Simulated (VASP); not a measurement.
# FeSi: energy above the fitted minimum against volume, fitted and tested on a withheld row

System: FeSi, 4 Fe and 4 Si in the cell, space group P2_13. From the study “FeSi with r2SCAN + rVV10: from relaxation to properties”.

Method: Birch-Murnaghan fit, r2SCAN with rVV10; plane waves and PAW (VASP 6.6.1). The other levels ran on the cell relaxed with r2SCAN + rVV10, and without spin-orbit coupling unless named. The k-sampling is coarse for a metal, so the Fermi level, moments, pressures and the shape of the cell carry errors. Only the typed magnetic starts were tried, so the magnetic ground state may differ and with it the other results. No search among competing phases was made, and a listed structure need not be the one stable at ambient conditions. All values are for a static lattice at zero temperature.

The table, with one value held back:

| volume (Å³/atom) | energy above the fitted minimum (eV/atom) |
| --- | --- |
| 10.181 | 0.03431 |
| 10.398 | 0.01499 |
| 10.614 | 0.00381 |
| 10.831 | 0.00007 |
| 11.047 | 0.00273 |
| 11.264 | 0.01118 |
| 11.481 | ? |

Choose a law, fit it, and give the withheld energy above the fitted minimum (volume = 11.481 Å³/atom).

**Law.** Energy against volume follows the Birch–Murnaghan form, which is a polynomial in the Eulerian strain: third order, a cubic in t = (V/10.831)^(−2/3) − 1. In symbols, E = c0 + c1 t + c2 t² + c3 t³, with energy above the fitted minimum in eV/atom.

**Fit.** Least squares on 6 rows gives c0 = 4.8596e-5, c1 = 0.0321655, c2 = 18.2008 and c3 = 8.34774.

| volume (Å³/atom) | t | computed | fit | computed − fit |
| --- | --- | --- | --- | --- |
| 10.181 | 0.042122 | 0.03431 | 0.034321 | -0.000011 |
| 10.398 | 0.027573 | 0.01499 | 0.014948 | 0.000042 |
| 10.614 | 0.013584 | 0.00381 | 0.003865 | -0.000055 |
| 10.831 | 0 | 0.00007 | 0.000049 | 0.000021 |
| 11.047 | -0.013078 | 0.00273 | 0.002722 | 0.000008 |
| 11.264 | -0.025794 | 0.01118 | 0.011186 | -0.000006 |

The slope vanishes at t = -8.84e-4, so the minimum lies at V = 10.831 × (1 + t)^(−3/2) = 10.85 Å³/atom. There B = V d²E/dV² = (4/9)(1 + t)² (d²E/dt²) / V = 238 GPa.

**Prediction.** At volume = 11.481 Å³/atom, t = -0.038109, so the law predicts 0.024794 eV/atom. The computed value is 0.02504 eV/atom, 0.000246 above the prediction. The row lies beyond the fitted rows, so this is an extrapolation. The miss is 8.2 times the rms residual of the fit, 0.000030.

Wall times in the study that this comes from, which may hold more runs than are used here (VASP, r2SCAN+rVV10, spin-polarised, FeSi, 8 atoms, cutoff 400 eV), all on 4 MPI ranks of AMD EPYC 9R14 (Zen 4), shared host:

| run | k-mesh | runs | wall time |
| --- | --- | --- | --- |
| cell relaxation | 5×5×5 | 2 | 95 s to 7.5 min each |
| SCF | 5×5×5 | 8 | 56 to 66 s each |
| SCF and bands | 5×5×5 | 1 | 3.8 min |
| SCF and DOS | 7×7×7 | 1 | 2.2 min |
| finite displacements | 7×7×7 | 1 | 46 min |

[Hosts, paths, dates, database ids (printed as entryN), source tags and the programs' standing remarks are cut or masked in the printed files.]

[A measured line is paired with the nearest computed mode of its activity, which favours agreement.]

[In band tables of VASP the shares of atoms and orbitals are scaled to a sum of 1 inside the atoms' spheres.]
